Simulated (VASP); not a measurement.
# Al14WO24 (a cell with a defect) in VASP: further runs, part 3 of 3

VASP 6.6.1.

## Step 5: Single point, PBE, collinear spin

INCAR

```
SYSTEM = Al14WO24
PREC     = Accurate       ! precision mode
ENCUT    = 520            ! plane-wave cutoff, eV
EDIFF    = 1E-6           ! SCF threshold, eV
ISMEAR   = -1             ! smearing method
SIGMA    = 0.01           ! smearing width, eV
LREAL    = Auto         
LASPH    = .TRUE.         ! aspherical terms in the spheres
NELM     = 200            ! most SCF steps
ALGO     = Normal         ! electronic algorithm
ISIF     = 2              ! what is computed and relaxed
LWAVE    = .FALSE.        ! write WAVECAR
LCHARG   = .FALSE.        ! write CHGCAR
ISPIN    = 2              ! spin polarisation
MAGMOM   = 0.4 0 0 0 0 0 0 0 0 0 0 0 0 0 0 0 0.02 0 0 -0.01 0.02 0 0 0 0.05 0 0 0.02 0 0 0 0 0 0 0 0 0 0 0 ! initial moments
LORBIT   = 11             ! projections on sites
NUPDOWN  = 1.0            ! fixed moment
LMAXMIX  = 4              ! l up to which the mixer works
GGA      = PE             ! functional
NELECT   = 201.0        
NBANDS   = 129            ! bands
GGA_COMPAT= .FALSE.
```

KPOINTS

```
Automatic mesh
0
G
  1 1 1
  0 0 0
```

POSCAR

```
Al14WO24
1.0
    2.4039417622      1.3879164235      4.3742070937
   -4.8078835245      2.7758328471      8.7484141875
    0.0000000000     -5.5516656942      8.7484141875
W Al O
1 14 24
Direct
    0.6408572081      0.3348926326      0.3371646634
    0.1494590541      0.0756201351      0.0744515552
    0.3710085492      0.1682506802      0.1726577511
    0.6421554056      0.3276159844      0.8180990182
    0.8499017435      0.4271007403      0.9215572274
    0.1455531024      0.0742278510      0.5744727985
    0.3468541587      0.1675363912      0.6879405974
    0.6498026559      0.8151724524      0.3273988716
    0.8515306038      0.9200290831      0.4293439269
    0.1293157138      0.5719750952      0.0882528130
    0.3268709873      0.6924943104      0.1676944560
    0.6560489979      0.8204360657      0.8223730260
    0.8553655369      0.9232360904      0.9263392189
    0.1775100418      0.5689006830      0.5728135466
    0.3613115518      0.6697663886      0.6799024597
    0.4439632882      0.0265277521      0.3762752581
    0.9557959685      0.1167793418      0.2805818277
    0.0749080700      0.3659250573      0.2126772186
    0.7556181820      0.2210233746      0.0262099423
    0.2860354185      0.2608455051      0.4688906838
    0.5571093121      0.4759494813      0.1193163450
    0.4459839303      0.0250365891      0.8792286334
    0.9461815112      0.1244410766      0.7783959127
    0.0579059544      0.3737286990      0.7195440548
    0.7441523702      0.2044751360      0.5461929940
    0.2496327622      0.2751644456      0.9716583654
    0.5292464896      0.4776908703      0.6386722885
    0.4164976776      0.5469235612      0.3653360984
    0.9510764637      0.6418372300      0.2593772192
    0.0519095133      0.8829782850      0.2201780575
    0.7456821266      0.7219375276      0.0282531846
    0.2484587918      0.7788702944      0.4737587904
    0.5607456989      0.9722219163      0.1238793619
    0.4368940276      0.5278032277      0.8830320552
    0.9335792594      0.6252596222      0.7813463333
    0.0580162987      0.8722620098      0.7232362123
    0.7577702676      0.7198541264      0.5281060529
    0.2545342876      0.7856307349      0.9634556074
    0.5546440136      0.9664096057      0.6285186431
```

Potentials or basis: VASP PAW PBE potentials, release 64 (W_sv, Al, O).

On the command line:

```sh
$ cat potpaw_PBE.64/W_sv/POTCAR potpaw_PBE.64/Al/POTCAR potpaw_PBE.64/O/POTCAR > POTCAR
$ mpirun -np 1 vasp_gam > vasp.out
```

OUTCAR:

```text
SYSTEM = Al14WO24
   PREC = Accurate
   ENCUT = 520
   EDIFF = 1E-6
   ISMEAR = -1
   LREAL = Auto
   LASPH = .TRUE.
   NELM = 200
   ISIF = 2
   ISPIN = 2
   LORBIT = 11
   NUPDOWN = 1.0
   GGA = PE
   NELECT = 201.0

 ion  position               nearest neighbor table
   1  0.641  0.335  0.337-  20 1.84  28 1.92  18 1.97  25 1.99  21 2.01  17 2.08   7 2.84  11 2.90
                             3 2.96  14 3.32  10 3.39   9 3.43
   2  0.149  0.076  0.074-  30 1.83  22 1.86  19 1.87  26 1.94  17 1.96  33 1.99   3 2.64   5 2.82
                            13 2.83   9 2.85  11 3.17   7 3.18   3 3.20
   3  0.371  0.168  0.173-  18 1.84  19 1.85  16 1.87  33 1.92  26 2.01  17 2.01   2 2.64   8 2.83
                             4 2.84   1 2.96   2 3.20   6 3.28  10 3.31
   4  0.642  0.328  0.818-  27 1.77  26 1.88  23 1.89  24 2.01  34 2.04  19 2.05   5 2.68  15 2.73
                             7 2.82   3 2.84   5 3.24  13 3.29
   5  0.850  0.427  0.922-  35 1.85  21 1.88  26 1.90  34 1.94  24 1.98  19 1.98   4 2.68  14 2.81
                             2 2.82  10 2.90  12 3.23   4 3.24
   6  0.146  0.074  0.574-  25 1.81  16 1.88  36 1.89  20 1.94  23 1.99  39 2.00   7 2.69  13 2.82
                             9 2.83   7 3.26   3 3.28  15 3.29
   7  0.347  0.168  0.688-  22 1.83  25 1.83  24 1.87  23 1.94  39 2.01  20 2.04   6 2.69  12 2.78
                             4 2.82   1 2.84   2 3.18   6 3.26  14 3.30
   8  0.650  0.815  0.327-  29 1.78  32 1.85  33 1.91  37 1.99  16 2.04  30 2.05   9 2.69  11 2.71
                            15 2.82   3 2.83   9 3.26  13 3.27
   9  0.852  0.920  0.429-  32 1.86  39 1.88  17 1.88  37 1.94  30 1.96  16 1.99   8 2.69  14 2.83
[... 549 lines left out ...]

 POSITION                                       TOTAL-FORCE (eV/Angst)
 -----------------------------------------------------------------------------------
     -0.06954     -0.05276      8.68268        -0.103770      0.009795     -0.290489
     -0.00428      0.00402      1.96665        -0.085857      0.065173     -0.036097
      0.08295      0.02343      4.60528        -0.043387      0.126068      0.065446
     -0.03144     -2.74115     12.83211         0.025078     -0.064081     -0.022195
     -0.01034     -2.75102     15.51626         0.071407     -0.019136      0.009901
     -0.00698     -2.78122      6.31178        -0.010591      0.029389      0.038611
[... 31 lines left out ...]
     -3.16534     -2.81473     16.41512        -0.387420      0.608031      0.019548
     -3.31305     -0.03693     16.37922        -0.197250      0.405707     -0.054026
 -----------------------------------------------------------------------------------
    total drift:                                0.009586      0.002026      0.001127

  FREE ENERGIE OF THE ION-ELECTRON SYSTEM (eV)
  ---------------------------------------------------
  free  energy   TOTEN  =      -285.0957320448 eV

  energy  without entropy=     -285.0957320448  energy(sigma->0) =     -285.09573204

 total charge

# of ion       s       p       d       tot
------------------------------------------
    1        2.370   6.483   3.160  12.014
    2        0.314   0.406   0.000   0.720
    3        0.312   0.403   0.000   0.715
    4        0.314   0.395   0.000   0.709
    5        0.309   0.394   0.000   0.703
    6        0.310   0.394   0.000   0.704
[... 31 lines left out ...]
   38        1.542   3.669   0.000   5.211
   39        1.544   3.644   0.000   5.187
--------------------------------------------------
tot         43.838  99.394   3.160 146.392

 magnetization (x)

# of ion       s       p       d       tot
------------------------------------------
    1        0.009   0.007   0.741   0.757
    2        0.001   0.001   0.000   0.002
    3       -0.000  -0.000   0.000  -0.000
    4       -0.000  -0.000   0.000  -0.000
    5        0.001   0.002   0.000   0.003
    6        0.002   0.001   0.000   0.004
[... 31 lines left out ...]
   38        0.000   0.002   0.000   0.002
   39       -0.000  -0.001   0.000  -0.001
--------------------------------------------------
tot          0.019   0.109   0.741   0.869
```

stdout:

```text
POSCAR found type information on POSCAR W AlO
 POSCAR found :  3 types and      39 ions
 scaLAPACK will be used
 LDA part: xc-table for (Slater+PW92), standard interpolation
 POSCAR, INCAR and KPOINTS ok, starting setup
 FFT: planning ... GRIDC
 FFT: planning ... GRID_SOFT
 FFT: planning ... GRID
 WAVECAR not read
 entering main loop
 the old and the new charge density differ
 old charge density:   200.00000 new  201.00000
    0.551E+01
```

Wall time 4.9 min (1 thread of Intel Xeon Platinum 8488C (Sapphire Rapids), shared host); peak memory 0.72 GiB.

Results:

| Property | Result |
| --- | --- |
| Free energy | -285.0957 eV |
| Largest force | 0.818 eV/Å |
| Net moment | 1.00 μB per cell |
| Site moments | W +0.76; Al +0.00, -0.00, +0.01 (each value once); O +0.00, +0.02, -0.01, -0.00, +0.04 (each value once) μB |
| Valence electrons inside the program's atomic spheres | W 12.01; Al 0.72, 0.71, 0.70, 0.74, 0.73 (each value once); O 5.17, 5.16, 5.18, 5.20, 5.13, 5.19, 5.21 (each value once) |

Forces in eV/Å, atoms in the order of the input:
```
W   -0.104  0.010 -0.290
Al  -0.086  0.065 -0.036
Al  -0.043  0.126  0.065
Al   0.025 -0.064 -0.022
Al   0.071 -0.019  0.010
Al  -0.011  0.029  0.039
Al  -0.065  0.025 -0.006
Al  -0.035 -0.132 -0.014
Al   0.089 -0.052  0.044
Al  -0.075  0.040 -0.120
Al   0.002  0.092  0.100
Al  -0.011 -0.053 -0.040
Al   0.067 -0.018  0.062
Al  -0.038  0.010 -0.025
Al   0.035  0.094  0.037
O    0.151 -0.414  0.048
O   -0.170  0.370 -0.012
O    0.426 -0.144  0.063
O    0.390 -0.719  0.026
O   -0.024  0.329  0.030
O   -0.168  0.226  0.009
O    0.216 -0.367  0.037
O   -0.205  0.301  0.053
O    0.297 -0.391 -0.070
O    0.136 -0.394  0.038
O   -0.364  0.662 -0.033
O   -0.411  0.394  0.022
O    0.003 -0.265  0.069
O   -0.083  0.203  0.025
O    0.218 -0.422 -0.012
O    0.370 -0.635 -0.008
O   -0.398  0.669  0.008
O   -0.225  0.427 -0.058
O    0.215 -0.320  0.033
O   -0.198  0.362  0.025
O    0.234 -0.407 -0.040
O    0.353 -0.633 -0.022
O   -0.387  0.608  0.020
O   -0.197  0.406 -0.054
```

Caveat: the k points lie up to 1.22 Å⁻¹ apart, too coarse for converged energies, forces and pressures; the cell carries a net charge on a neutralising background, which shifts energy and pressure; the cell is charged against a uniform background, so pressure and absolute levels hang on convention; spin-orbit coupling is left out, which moves the levels of the heavy elements; the total moment is fixed, so each spin has its own Fermi level and the state may be an excited one.

## Step 6: Single point, PBE, collinear spin

Edit INCAR of step 5 so:

```diff
@@ -14,3 +14,3 @@
 ISPIN    = 2              ! spin polarisation
-MAGMOM   = 0.4 0 0 0 0 0 0 0 0 0 0 0 0 0 0 0 0.02 0 0 -0.01 0.02 0 0 0 0.05 0 0 0.02 0 0 0 0 0 0 0 0 0 0 0 ! initial moments
+MAGMOM   = 0 0 0 0 0 0 0 0 0 0 0 0 0 0 0 0 0 0 0 0 0 0 0 0.03 0 0.02 0.36 0.01 0.28 0.01 0.02 0 0.01 0.01 0.1 0.01 0 0.08 0 ! initial moments
 LORBIT   = 11             ! projections on sites
@@ -19,4 +19,4 @@
 GGA      = PE             ! functional
-NELECT   = 201.0        
 NBANDS   = 129            ! bands
+NELECT   = 199.0        
 GGA_COMPAT= .FALSE.
```

KPOINTS

```
regular mesh
0
G
  1 1 1
  0 0 0
```

POSCAR

```
Al14WO24
1.0
    2.4039417622      1.3879164235      4.3742070937
   -4.8078835245      2.7758328471      8.7484141875
    0.0000000000     -5.5516656942      8.7484141875
W Al O
1 14 24
Direct
    0.6462433676      0.3347803980      0.3367718790
    0.1549606201      0.0760710225      0.0709786284
    0.3788707847      0.1701815755      0.1694985104
    0.6484668953      0.3252479514      0.8208063894
    0.8587766606      0.4239587336      0.9204092048
    0.1478886435      0.0747771822      0.5747915848
    0.3433498758      0.1667727254      0.6897983473
    0.6387949889      0.8225594863      0.3282076050
    0.8481996146      0.9233499244      0.4282292573
    0.1381495888      0.5716003090      0.0816116692
    0.3302648521      0.6984275239      0.1666937255
    0.6582084593      0.8218881989      0.8212393689
    0.8549484505      0.9247118813      0.9257571083
    0.1586578466      0.5754569286      0.5719604454
    0.3589610078      0.6759094158      0.6791519267
    0.4395132707      0.0295731267      0.3759495606
    0.9429794702      0.1270474443      0.2792639838
    0.0747380270      0.3675136492      0.2113416194
    0.7619369807      0.2215069380      0.0234903804
    0.2861280274      0.2660308508      0.4666271496
    0.5637321511      0.4650504478      0.1263194945
    0.4480182926      0.0235481680      0.8782996458
    0.9459413384      0.1256540977      0.7759310441
    0.0594056267      0.3752872071      0.7160575090
    0.7440760489      0.2105347523      0.5381562677
    0.2561246727      0.2752566959      0.9693052118
    0.5217299244      0.4792082926      0.6389148587
    0.4165607240      0.5424055137      0.3662816071
    0.9504640344      0.6445731649      0.2582132963
    0.0495435485      0.8856355642      0.2206385497
    0.7483774442      0.7201989294      0.0291739232
    0.2446645704      0.7799992749      0.4730562490
    0.5583021709      0.9731462267      0.1244482692
    0.4451233797      0.5277599557      0.8796552400
    0.9433177717      0.6225212852      0.7805555769
    0.0568715532      0.8743954283      0.7229465207
    0.7543127903      0.7216021532      0.5261601965
    0.2557143113      0.7785883018      0.9678890593
    0.5545603121      0.9685933648      0.6277500278
```

Potentials or basis: VASP PAW PBE potentials, release 64 (W_sv, Al, O).

On the command line:

```sh
$ cat potpaw_PBE.64/W_sv/POTCAR potpaw_PBE.64/Al/POTCAR potpaw_PBE.64/O/POTCAR > POTCAR
$ mpirun -np 1 vasp_gam > vasp.out
```

It took 5.2 min on 1 thread of Intel Xeon Platinum 8488C (Sapphire Rapids), shared host; peak memory 0.73 GiB.

Results (log left out):

```
Free energy                                           : -299.7320 eV
Largest force                                         : 0.793 eV/Å
Net moment                                            : 1.00 μB per cell
Site moments                                          : W -0.00; Al +0.00, -0.00 (each value once); O +0.00, -0.00, +0.03, +0.01, +0.33, +0.25, +0.09, +0.07 (each value once) μB
Valence electrons inside the program's atomic spheres : W 11.96; Al 0.70, 0.69, 0.68, 0.71, 0.72 (each value once); O 5.16, 5.14, 5.20, 5.11, 5.13, 5.19, 5.18, 5.07, 5.15, 5.09, 5.17 (each value once)
```

Forces in eV/Å, atoms in the order of the input:
```
W   -0.190  0.023 -0.357
Al  -0.067  0.022 -0.018
Al  -0.061  0.115  0.045
Al  -0.032 -0.143 -0.049
Al   0.055 -0.092  0.038
Al   0.003  0.012  0.030
Al   0.008  0.043 -0.048
Al   0.058 -0.110 -0.084
Al   0.085 -0.038  0.079
Al  -0.148  0.005 -0.054
Al   0.033  0.013  0.094
Al  -0.007 -0.019 -0.006
Al   0.061 -0.060  0.042
Al  -0.071  0.126 -0.067
Al   0.009  0.087  0.055
O    0.107 -0.362  0.065
O   -0.096  0.325 -0.049
O    0.443 -0.273 -0.008
O    0.391 -0.689  0.016
O   -0.012  0.324  0.168
O   -0.141  0.360  0.021
O    0.193 -0.332  0.034
O   -0.187  0.293  0.059
O    0.260 -0.247  0.005
O    0.193 -0.399  0.040
O   -0.400  0.680 -0.006
O   -0.359  0.337 -0.033
O   -0.062 -0.252  0.106
O   -0.042  0.200  0.043
O    0.225 -0.398 -0.003
O    0.341 -0.653 -0.042
O   -0.419  0.629  0.033
O   -0.260  0.464 -0.060
O    0.231 -0.351  0.019
O   -0.228  0.377  0.034
O    0.235 -0.403 -0.045
O    0.382 -0.664 -0.030
O   -0.317  0.653 -0.003
O   -0.217  0.397 -0.064
```

Caveat: the k points lie up to 1.22 Å⁻¹ apart, too coarse for converged energies, forces and pressures; the cell carries a net charge on a neutralising background, which shifts energy and pressure; the cell is charged against a uniform background, so pressure and absolute levels hang on convention; spin-orbit coupling is left out, which moves the levels of the heavy elements; the total moment is fixed, so each spin has its own Fermi level and the state may be an excited one.

## Step 7: Summary

```tsv
level	potentials or basis	cutoff (eV)	smearing	gap on the mesh (eV)	pressure (GPa)	largest force (eV/Å)
LDA	VASP PAW LDA potentials, release 64 (W_sv, Al, O)	520	fermi-dirac 0.01 eV	2.17	-6.4	0.33
PBE	VASP PAW PBE potentials, release 64 (W_sv, Al, O)	520	gaussian 0.01 eV	2.24	4.9	0.27
r2SCAN	VASP PAW PBE potentials, release 64 (W_sv, Al, O)	580	fermi-dirac 0.01 eV	2.53	-2.8	0.29
```

Alike in all rows: task single point; no spin polarisation; cell as given; k mesh 1 × 1 × 1, shifted.

Caveats: all runs use coarse meshes; spin-orbit coupling is left out, which moves the levels of the heavy elements; the PAW data sets were made with another functional, which shifts forces and pressure a little (at least some runs).

Total energies depend on the potentials used, so only differences within one code and one set of settings carry meaning.
